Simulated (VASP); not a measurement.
# BN (Qingsongite) (Imm2) in VASP: notebook

The runs below take BN (Qingsongite) through single point, with LDA.

Program: VASP 6.6.1. These are calculated values, not measurements. Logs are shortened: lines on timing, memory, paths and dates and some standing lists are left out, and cuts for length are marked.

### 1 The cell of the first run

Symmetry: Imm2, No. 44, orthorhombic system. The conventional cell has a = 2.505 Å, b = 2.567 Å, c = 3.543 Å, α = 90.00°, β = 90.00°, γ = 90.00°. B (site symmetry mm2) has 4 N at 1.54 to 1.56 Å within 2.0 Å. Within 2.0 Å of N (site symmetry mm2) lie 4 B at 1.54 to 1.56 Å.

### 2 Single point, LDA (biaxial strain -2%)

INCAR

```
PREC = Accurate
ENCUT = 520
EDIFF = 1E-6
ISMEAR = 0
SIGMA = 0.01
LREAL = False
LASPH = True
NELM = 100
ALGO = Normal
ISIF = 2
LWAVE = False
LCHARG = False
GGA = CA
NBANDS = 11
LUSENCCL = False
```

KPOINTS

```
Automatic mesh
0
Gamma
  8 8 8
```

POSCAR

```
BN
1.0
   -1.2525335998     -1.7713499982      1.2834920413
    1.2525335998     -1.7713499982      1.2834920413
    0.0000000000      0.0000000037      2.5669840775
B N
1 1
Direct
   -0.0004338846     -0.0004338846      0.0004338846
    0.7504338846      0.7504338846      0.7495661154
```

Potentials or basis: VASP PAW LDA potentials, release 64 (B, N).

The run is started by

```sh
$ cat potpaw_LDA.64/B/POTCAR potpaw_LDA.64/N/POTCAR > POTCAR
$ mpirun -np 1 vasp_std > vasp.out
```

OUTCAR:

```text
PREC = Accurate
   ENCUT = 520
   EDIFF = 1E-6
   ISMEAR = 0
   LREAL = False
   LASPH = True
   NELM = 100
   ISIF = 2
   GGA = CA

 ion  position               nearest neighbor table
   1  1.000  1.000  0.000-   2 1.54   2 1.54   2 1.56   2 1.56
   2  0.750  0.750  0.750-   1 1.54   1 1.54   1 1.56   1 1.56

  LATTYP: Found a body centered orthorhombic cell.
 ALAT       =     2.5050671996
 B/A-ratio  =     1.0247166535
 C/A-ratio  =     1.4142135591

  Lattice vectors:

 A1 = (   1.2525335998,   1.7713500019,   1.2834920362)
 A2 = (  -1.2525335998,   1.7713499982,  -1.2834920413)
 A3 = (  -1.2525335998,  -1.7713499982,   1.2834920413)

Analysis of symmetry for initial positions (statically):
=====================================================================
 Subroutine PRICEL returns:
 Original cell was already a primitive cell.

 Routine SETGRP: Setting up the symmetry group for a
 body centered orthorhombic supercell.

 Subroutine GETGRP returns: Found  4 space group operations
 (whereof  4 operations were pure point group operations)
 out of a pool of  8 trial point group operations.

The static configuration has the point symmetry C_2v.

Analysis of symmetry for dynamics (positions and initial velocities):
=====================================================================
 Subroutine PRICEL returns:
 Original cell was already a primitive cell.

 Routine SETGRP: Setting up the symmetry group for a
 body centered orthorhombic supercell.

 Subroutine GETGRP returns: Found  4 space group operations
 (whereof  4 operations were pure point group operations)
 out of a pool of  8 trial point group operations.

The dynamic configuration has the point symmetry C_2v.

 Subroutine INISYM returns: Found  4 space group operations
 (whereof  4 operations are pure point group operations),
 and found     1 'primitive' translations

----------------------------------------------------------------------------------------

                                     Primitive cell

  volume of cell :      11.3906

  direct lattice vectors                    reciprocal lattice vectors
    -1.252533600 -1.771349998  1.283492041    -0.399190888 -0.282270585  0.000000000
     1.252533600 -1.771349998  1.283492041     0.399190888 -0.282270585  0.000000000
     0.000000000  0.000000004  2.566984077     0.000000000  0.282270585  0.389562213

  length of vectors
     2.520689004  2.520689004  2.566984077     0.488906993  0.488906993  0.481077334

  position of ions in fractional coordinates (direct lattice)
     0.999566115  0.999566115  0.000433885
     0.750433885  0.750433885  0.749566115

  ion indices of the primitive-cell ions
   primitive index   ion index
                 1           1
                 2           2

----------------------------------------------------------------------------------------

 KPOINTS: Automatic mesh

Automatic generation of k-mesh.
 Grid dimensions read from file:
 generate k-points for:    8    8    8

 Generating k-lattice:

  Cartesian coordinates                     Fractional coordinates (reciprocal lattice)
    -0.049898861 -0.035283823  0.000000000     0.125000000  0.000000000 -0.000000000
     0.049898861 -0.035283823  0.000000000     0.000000000  0.125000000 -0.000000000
     0.000000000  0.035283823  0.048695277     0.000000000  0.000000000  0.125000000

  Length of vectors
     0.061113374  0.061113374  0.060134667

  Shift w.r.t. Gamma in fractional coordinates (k-lattice)
     0.000000000  0.000000000  0.000000000

 Subroutine IBZKPT returns following result:
 ===========================================

 Found     95 irreducible k-points:

 Following reciprocal coordinates:
            Coordinates               Weight
  0.000000  0.000000  0.000000      1.000000
  0.125000  0.000000  0.000000      4.000000
  0.250000  0.000000  0.000000      4.000000
  0.375000  0.000000  0.000000      4.000000
  0.500000  0.000000  0.000000      2.000000
  0.125000  0.125000  0.000000      2.000000
[... 16 lines left out ...]
  0.125000  0.000000  0.125000      4.000000
  0.250000  0.000000  0.125000      8.000000
 [... further k-points ...]
   k-points           NKPTS =     95   k-points in BZ     NKDIM =     95   number of bands    NBANDS=     11
   number of dos      NEDOS =    301   number of ions     NIONS =      2
   total plane-waves  NPLWV =   8000
   dimension x,y,z NGX =    20 NGY =   20 NGZ =   20
   dimension x,y,z NGXF=    40 NGYF=   40 NGZF=   40
   ions per type =               1   1
   NGX,Y,Z   is equivalent  to a cutoff of  13.19, 13.19, 12.95 a.u.
   NGXF,Y,Z  is equivalent  to a cutoff of  26.38, 26.38, 25.91 a.u.
 SYSTEM =  unknown system
   PREC   = accura    normal or accurate (medium, high low for compatibility)
   ISTART =      0    job   : 0-new  1-cont  2-samecut
   ICHARG =      2    charge: 1-file 2-atom 10-const
   ISPIN  =      1    spin polarized calculation?
   LNONCOLLINEAR =      F non collinear calculations
   LSORBIT =      F    spin-orbit coupling
   LASPH  =      T    aspherical Exc in radial PAW
   ENCUT  =  520.0 eV  38.22 Ry    6.18 a.u.   4.69  4.69  4.77*2*pi/ulx,y,z
   NELM   =    100;   NELMIN=  2; NELMDL= -5     # of ELM steps
   EDIFF  = 0.1E-05   stopping-criterion for ELM
   LREAL  =      F    real-space projection
   EDIFFG = 0.1E-04   stopping-criterion for IOM
   NSW    =      0    number of steps for IOM
   IBRION =     -1    ionic relax: 0-MD 1-quasi-New 2-CG
   NFREE  =      0    steps in history (QN), initial steepest desc. (CG)
   ISIF   =      2    stress and relaxation
   ISYM   =      2    0-nonsym 1-usesym 2-fastsym
   POTIM  = 0.5000    time-step for ionic-motion
   TEBEG  =    0.0;   TEEND  =   0.0 temperature during run
   PSTRESS=    0.0 pullay stress
   NELECT =       8.0000    total number of electrons
   NUPDOWN=      -1.0000    fix difference up-down
   EMIN   =  10.00;   EMAX   =-10.00  energy-range for DOS
   EFERMI =   0.00;   METHOD = LEGACY
   ISMEAR =     0;   SIGMA  =   0.01  broadening in eV -4-tet -1-fermi 0-gaus
   EFERMI_NEDOS =   21; number of points for ismear=-14 and -15
   IALGO  =     38    algorithm
   IMIX   =      4    mixing-type and parameters
     AMIX     =   0.40;   BMIX     =  1.00
     AMIX_MAG =   1.60;   BMIX_MAG =  1.00
  volume/ion in A,a.u.               =       5.70        38.43
  Fermi-wavevector in a.u.,A,eV,Ry     =   1.455199  2.749928 28.811770  2.117605
  Thomas-Fermi vector in A             =   2.572262
   LORBIT       =      0    0 simple, 1 ext, 2 COOP (PROOUT), +10 PAW based schemes
   GGA     = CA    functional components
   LHFCALC =     F    Hartree Fock is set to
   AEXX    =    0.0000 exact exchange contribution
   IVDW    =     0    specifies the selected vdW correction
   LEPSILON=     F    determine dielectric tensor
   LRPA    =     F    only Hartree local field effects (RPA)
 non-spin polarized calculation
 Gauss-broadening in eV      SIGMA  =   0.01
  energy-cutoff  :      520.00
  volume of cell :       11.39
 maximum number of plane-waves:       318
   NGX =  9   NGY =  9   NGZ =  9

 number of electron       7.9999999 magnetization

 Free energy of the ion-electron system (eV)
  ---------------------------------------------------
  ext. energy  EPLUGINS =         0.00000000
  ---------------------------------------------------
  free energy    TOTEN  =       -19.39970583 eV

  energy without entropy =      -19.39970583  energy(sigma->0) =      -19.39970583

 E-fermi :   7.9630     XC(G=0): -13.2797

 val. band max:        7.9232432008   @ k =   0.0000   0.0000   0.0000
 cond. band min:      12.0482405740   @ k =   0.5000   0.5000   0.0000
 fundamental gap:      4.1249973732
 Fermi energy:         7.9629822456

 k-point     1 :       0.0000    0.0000    0.0000
  band No.  band energies     occupation
      1     -12.6373      2.00000
      2       7.7384      2.00000
      3       7.8841      2.00000
      4       7.9232      2.00000
      5      16.4229      0.00000
      6      16.5444      0.00000
      7      17.0516      0.00000
      8      18.9916      0.00000
      9      33.0301      0.00000
     10      35.7776      0.00000
     11      35.9970      0.00000

 k-point     2 :       0.1250    0.0000    0.0000
  band No.  band energies     occupation
      1     -12.2390      2.00000
      2       6.0347      2.00000
      3       7.3170      2.00000
      4       7.4976      2.00000
      5      16.9503      0.00000
      6      17.0427      0.00000
      7      17.5629      0.00000
      8      20.1653      0.00000
      9      32.2611      0.00000
     10      32.2969      0.00000
     11      33.0179      0.00000

 k-point     3 :       0.2500    0.0000    0.0000
  band No.  band energies     occupation
      1     -11.0767      2.00000
      2       2.3633      2.00000
      3       6.5044      2.00000
      4       6.6911      2.00000
      5      17.5357      0.00000
      6      18.0280      0.00000
      7      18.5150      0.00000
      8      21.9790      0.00000
      9      31.2102      0.00000
     10      31.2867      0.00000
     11      31.9353      0.00000
[... 267 lines left out ...]
 k-point    23 :       0.1250    0.0000    0.1250
  band No.  band energies     occupation
      1     -12.1205      2.00000
      2       6.5565      2.00000
      3       6.6772      2.00000
      4       6.7690      2.00000
      5      16.0700      0.00000
      6      18.1084      0.00000
      7      18.3682      0.00000
      8      20.0957      0.00000
      9      28.6455      0.00000
     10      34.1990      0.00000
     11      36.8937      0.00000

 k-point    24 :       0.2500    0.0000    0.1250
  band No.  band energies     occupation
      1     -11.2132      2.00000
      2       3.6282      2.00000
      3       5.7593      2.00000
      4       6.3486      2.00000
      5      16.2177      0.00000
      6      18.9449      0.00000
      7      19.6382      0.00000
      8      21.1457      0.00000
      9      27.3847      0.00000
     10      34.1238      0.00000
     11      35.1439      0.00000

 [... further k-points ...]

------------------------ aborting loop because EDIFF is reached ----------------------------------------

  FORCE on cell =-STRESS in cart. coord.  units (eV):
  Direction    XX          YY          ZZ          XY          YZ          ZX
  --------------------------------------------------------------------------------------
  -------------------------------------------------------------------------------------
  Total        0.9601961      0.6530701     -0.7021219      0.0000000     -0.0000000     -0.0000000
  in kB      135.0590153     91.8593684    -98.7588869      0.0000000     -0.0000003     -0.0000000
  external PRESSURE =      42.7198322 kB  Pullay stress =       0.0000000 kB

 VOLUME and BASIS-vectors are now :
 -----------------------------------------------------------------------------
  energy-cutoff  :      520.00
  volume of cell :       11.39
      direct lattice vectors                 reciprocal lattice vectors
    -1.252533600 -1.771349998  1.283492041    -0.399190888 -0.282270585  0.000000000
     1.252533600 -1.771349998  1.283492041     0.399190888 -0.282270585  0.000000000
     0.000000000  0.000000004  2.566984077     0.000000000  0.282270585  0.389562213

 POSITION                                       TOTAL-FORCE (eV/Angst)
 -----------------------------------------------------------------------------------
      0.00000     -3.54116      2.56698         0.000000      0.002133     -0.000000
      0.00000     -2.65856      3.85048         0.000000     -0.002133      0.000000
 -----------------------------------------------------------------------------------
    total drift:                               -0.000000     -0.000211      0.000001

  FREE ENERGIE OF THE ION-ELECTRON SYSTEM (eV)
  ---------------------------------------------------
  free  energy   TOTEN  =       -19.3997058276 eV

  energy  without entropy=      -19.3997058276  energy(sigma->0) =      -19.39970583
```

Wall time 94 s (1 × NVIDIA H100 80GB with 1 thread of Intel Xeon Platinum 8481C at 2.70GHz (Sapphire Rapids), shared host); peak memory 1.1 GiB.

What came out:

```
Free energy            : -19.3997 eV
Pressure               : 4.3 GPa
Band gap on the k mesh : 4.12 eV, indirect (least direct gap 8.50 eV)
```

Forces on the atoms (eV/Å):
```
B    0.000  0.002  0.000
N    0.000 -0.002  0.000
```

Levels at points of the mesh, in eV from the valence-band top:
```csv
k point,band 1,band 2,band 3,band 4,band 5,band 6,band 7,band 8
"(0.00, 0.00, 0.00)",-20.56,-0.18,-0.04,0.00,8.50,8.62,9.13,11.07
"(0.50, 0.00, 0.00)",-16.00,-11.08,-2.28,-2.10,10.13,10.37,11.07,15.33
"(0.50, 0.50, 0.00)",-14.58,-9.07,-5.54,-5.05,4.12,9.13,18.20,18.21
"(0.00, 0.00, 0.50)",-16.21,-11.16,-2.08,-1.90,10.70,10.85,10.87,15.29
"(0.50, 0.00, 0.50)",-14.72,-9.26,-5.12,-5.12,4.39,9.38,18.00,18.24
```

Caveat: the cell differs from its parent crystal (biaxial strain -2%). A k mesh can miss the band edges.

### 3 Single point, LDA (biaxial strain +0.5%)

INCAR

```
SYSTEM = BN
PREC     = Accurate       ! precision mode
ENCUT    = 520            ! plane-wave cutoff, eV
EDIFF    = 1E-6           ! SCF threshold, eV
ISMEAR   = 0              ! smearing method
SIGMA    = 0.01           ! smearing width, eV
LREAL    = .FALSE.        ! projectors in reciprocal space
LASPH    = .TRUE.         ! aspherical terms in the spheres
NELM     = 60             ! most SCF steps
ALGO     = Normal         ! electronic algorithm
ISIF     = 2              ! what is computed and relaxed
LWAVE    = .FALSE.        ! write WAVECAR
LCHARG   = .FALSE.        ! write CHGCAR
NBANDS   = 11             ! bands
LUSENCCL = .FALSE.
```

KPOINTS

```
regular mesh
0
G
  8 8 8
  0 0 0
```

POSCAR

```
BN
1.0
   -1.2844859875     -1.8165374982      1.2768769406
    1.2844859875     -1.8165374982      1.2768769406
    0.0000000000      0.0000000035      2.5537538762
B N
1 1
Direct
    0.0000105983      0.0000105983     -0.0000105983
    0.7499894017      0.7499894017      0.7500105983
```

Potentials or basis: VASP PAW LDA potentials, release 64 (B, N).

The run is started by

```sh
$ cat potpaw_LDA.64/B/POTCAR potpaw_LDA.64/N/POTCAR > POTCAR
$ mpirun -np 1 vasp_std > vasp.out
```

It took 92 s on 1 × NVIDIA H100 80GB with 1 thread of Intel Xeon Platinum 8481C at 2.70GHz (Sapphire Rapids), shared host; peak memory 1.1 GiB.

Results (log left out):

```yaml
Free_energy: -19.3959 eV
Pressure: -13.3 GPa
Largest_force: 0.004 eV/Å
Band_gap_on_the_k_mesh: 4.29 eV, indirect (least direct gap 8.53 eV)
```

Forces on the atoms (eV/Å):
```
B    0.000 -0.004  0.000
N    0.000  0.004  0.000
```

Stress tensor (GPa, compression positive):
```
-15.28   0.00   0.00
  0.00 -14.51   0.00
  0.00   0.00 -10.07
```

Levels at points of the mesh, in eV from the valence-band top:
```
           k point  band 1  band 2  band 3  band 4  band 5  band 6  band 7  band 8  band 9
(0.00, 0.00, 0.00)  -19.99   -0.04   -0.02    0.00    8.53    8.62    8.69   10.28   24.30
(0.50, 0.00, 0.00)  -15.77  -10.66   -1.95   -1.91   10.09   10.49   10.57   14.89   22.94
(0.50, 0.50, 0.00)  -14.41   -8.88   -4.93   -4.82    4.34    9.12   17.53   17.54   20.29
(0.00, 0.00, 0.50)  -15.72  -10.65   -2.00   -1.95   10.02   10.44   10.50   14.91   22.91
(0.50, 0.00, 0.50)  -14.37   -8.83   -4.92   -4.92    4.29    9.05   17.52   17.56   20.35
```

Caveat: the cell differs from its parent crystal (biaxial strain +0.5%). A k mesh can miss the band edges.

### 4 Single point, LDA (biaxial strain -0.5%)

INCAR

```
SYSTEM = BN
PREC = Accurate ; ENCUT = 520
EDIFF = 1E-6 ; ISMEAR = 0
SIGMA = 0.01 ; LREAL = .FALSE.
LASPH = .TRUE. ; NELM = 60
ALGO = Normal ; ISIF = 2
LWAVE = .FALSE. ; LCHARG = .FALSE.
NBANDS = 11 ; LUSENCCL = .FALSE.
```

KPOINTS

```
Automatic mesh
0
G
  8 8 8
  0 0 0
```

POSCAR

```
BN
1.0
   -1.2717050324     -1.7984624982      1.2793657553
    1.2717050324     -1.7984624982      1.2793657553
    0.0000000000      0.0000000035      2.5587315057
B N
1 1
Direct
   -0.0000628225     -0.0000628225      0.0000628225
    0.7500628225      0.7500628225      0.7499371775
```

The run is started by

```sh
$ cat potpaw_LDA.64/B/POTCAR potpaw_LDA.64/N/POTCAR > POTCAR
$ mpirun -np 1 vasp_std > vasp.out
```

Run time: 89 s. Hardware: 1 × NVIDIA H100 80GB with 1 thread of Intel Xeon Platinum 8481C at 2.70GHz (Sapphire Rapids), shared host; peak memory 1.1 GiB.

Results (log left out):

- Free energy: -19.4090 eV
- Pressure: -6.7 GPa
- Band gap on the k mesh: 4.30 eV, indirect (least direct gap 8.64 eV)

Stress tensor (GPa, compression positive):
```
 -4.57   0.00   0.00
  0.00  -5.46   0.00
  0.00   0.00 -10.03
```

Levels at points of the mesh, in eV from the valence-band top:
| k point | band 2 | band 3 | band 4 | band 5 | band 6 | band 7 |
| --- | --- | --- | --- | --- | --- | --- |
| (0.00, 0.00, 0.00) | -0.04 | -0.01 | 0.00 | 8.64 | 8.68 | 8.79 |
| (0.50, 0.00, 0.00) | -10.81 | -2.03 | -1.99 | 10.23 | 10.51 | 10.66 |
| (0.50, 0.50, 0.00) | -8.93 | -5.08 | -4.96 | 4.30 | 9.13 | 17.82 |
| (0.00, 0.00, 0.50) | -10.82 | -1.98 | -1.94 | 10.36 | 10.59 | 10.64 |
| (0.50, 0.00, 0.50) | -8.98 | -4.98 | -4.98 | 4.35 | 9.20 | 17.79 |

Caveat: the cell differs from its parent crystal (biaxial strain -0.5%).

(Continued in part 2 of 2.)
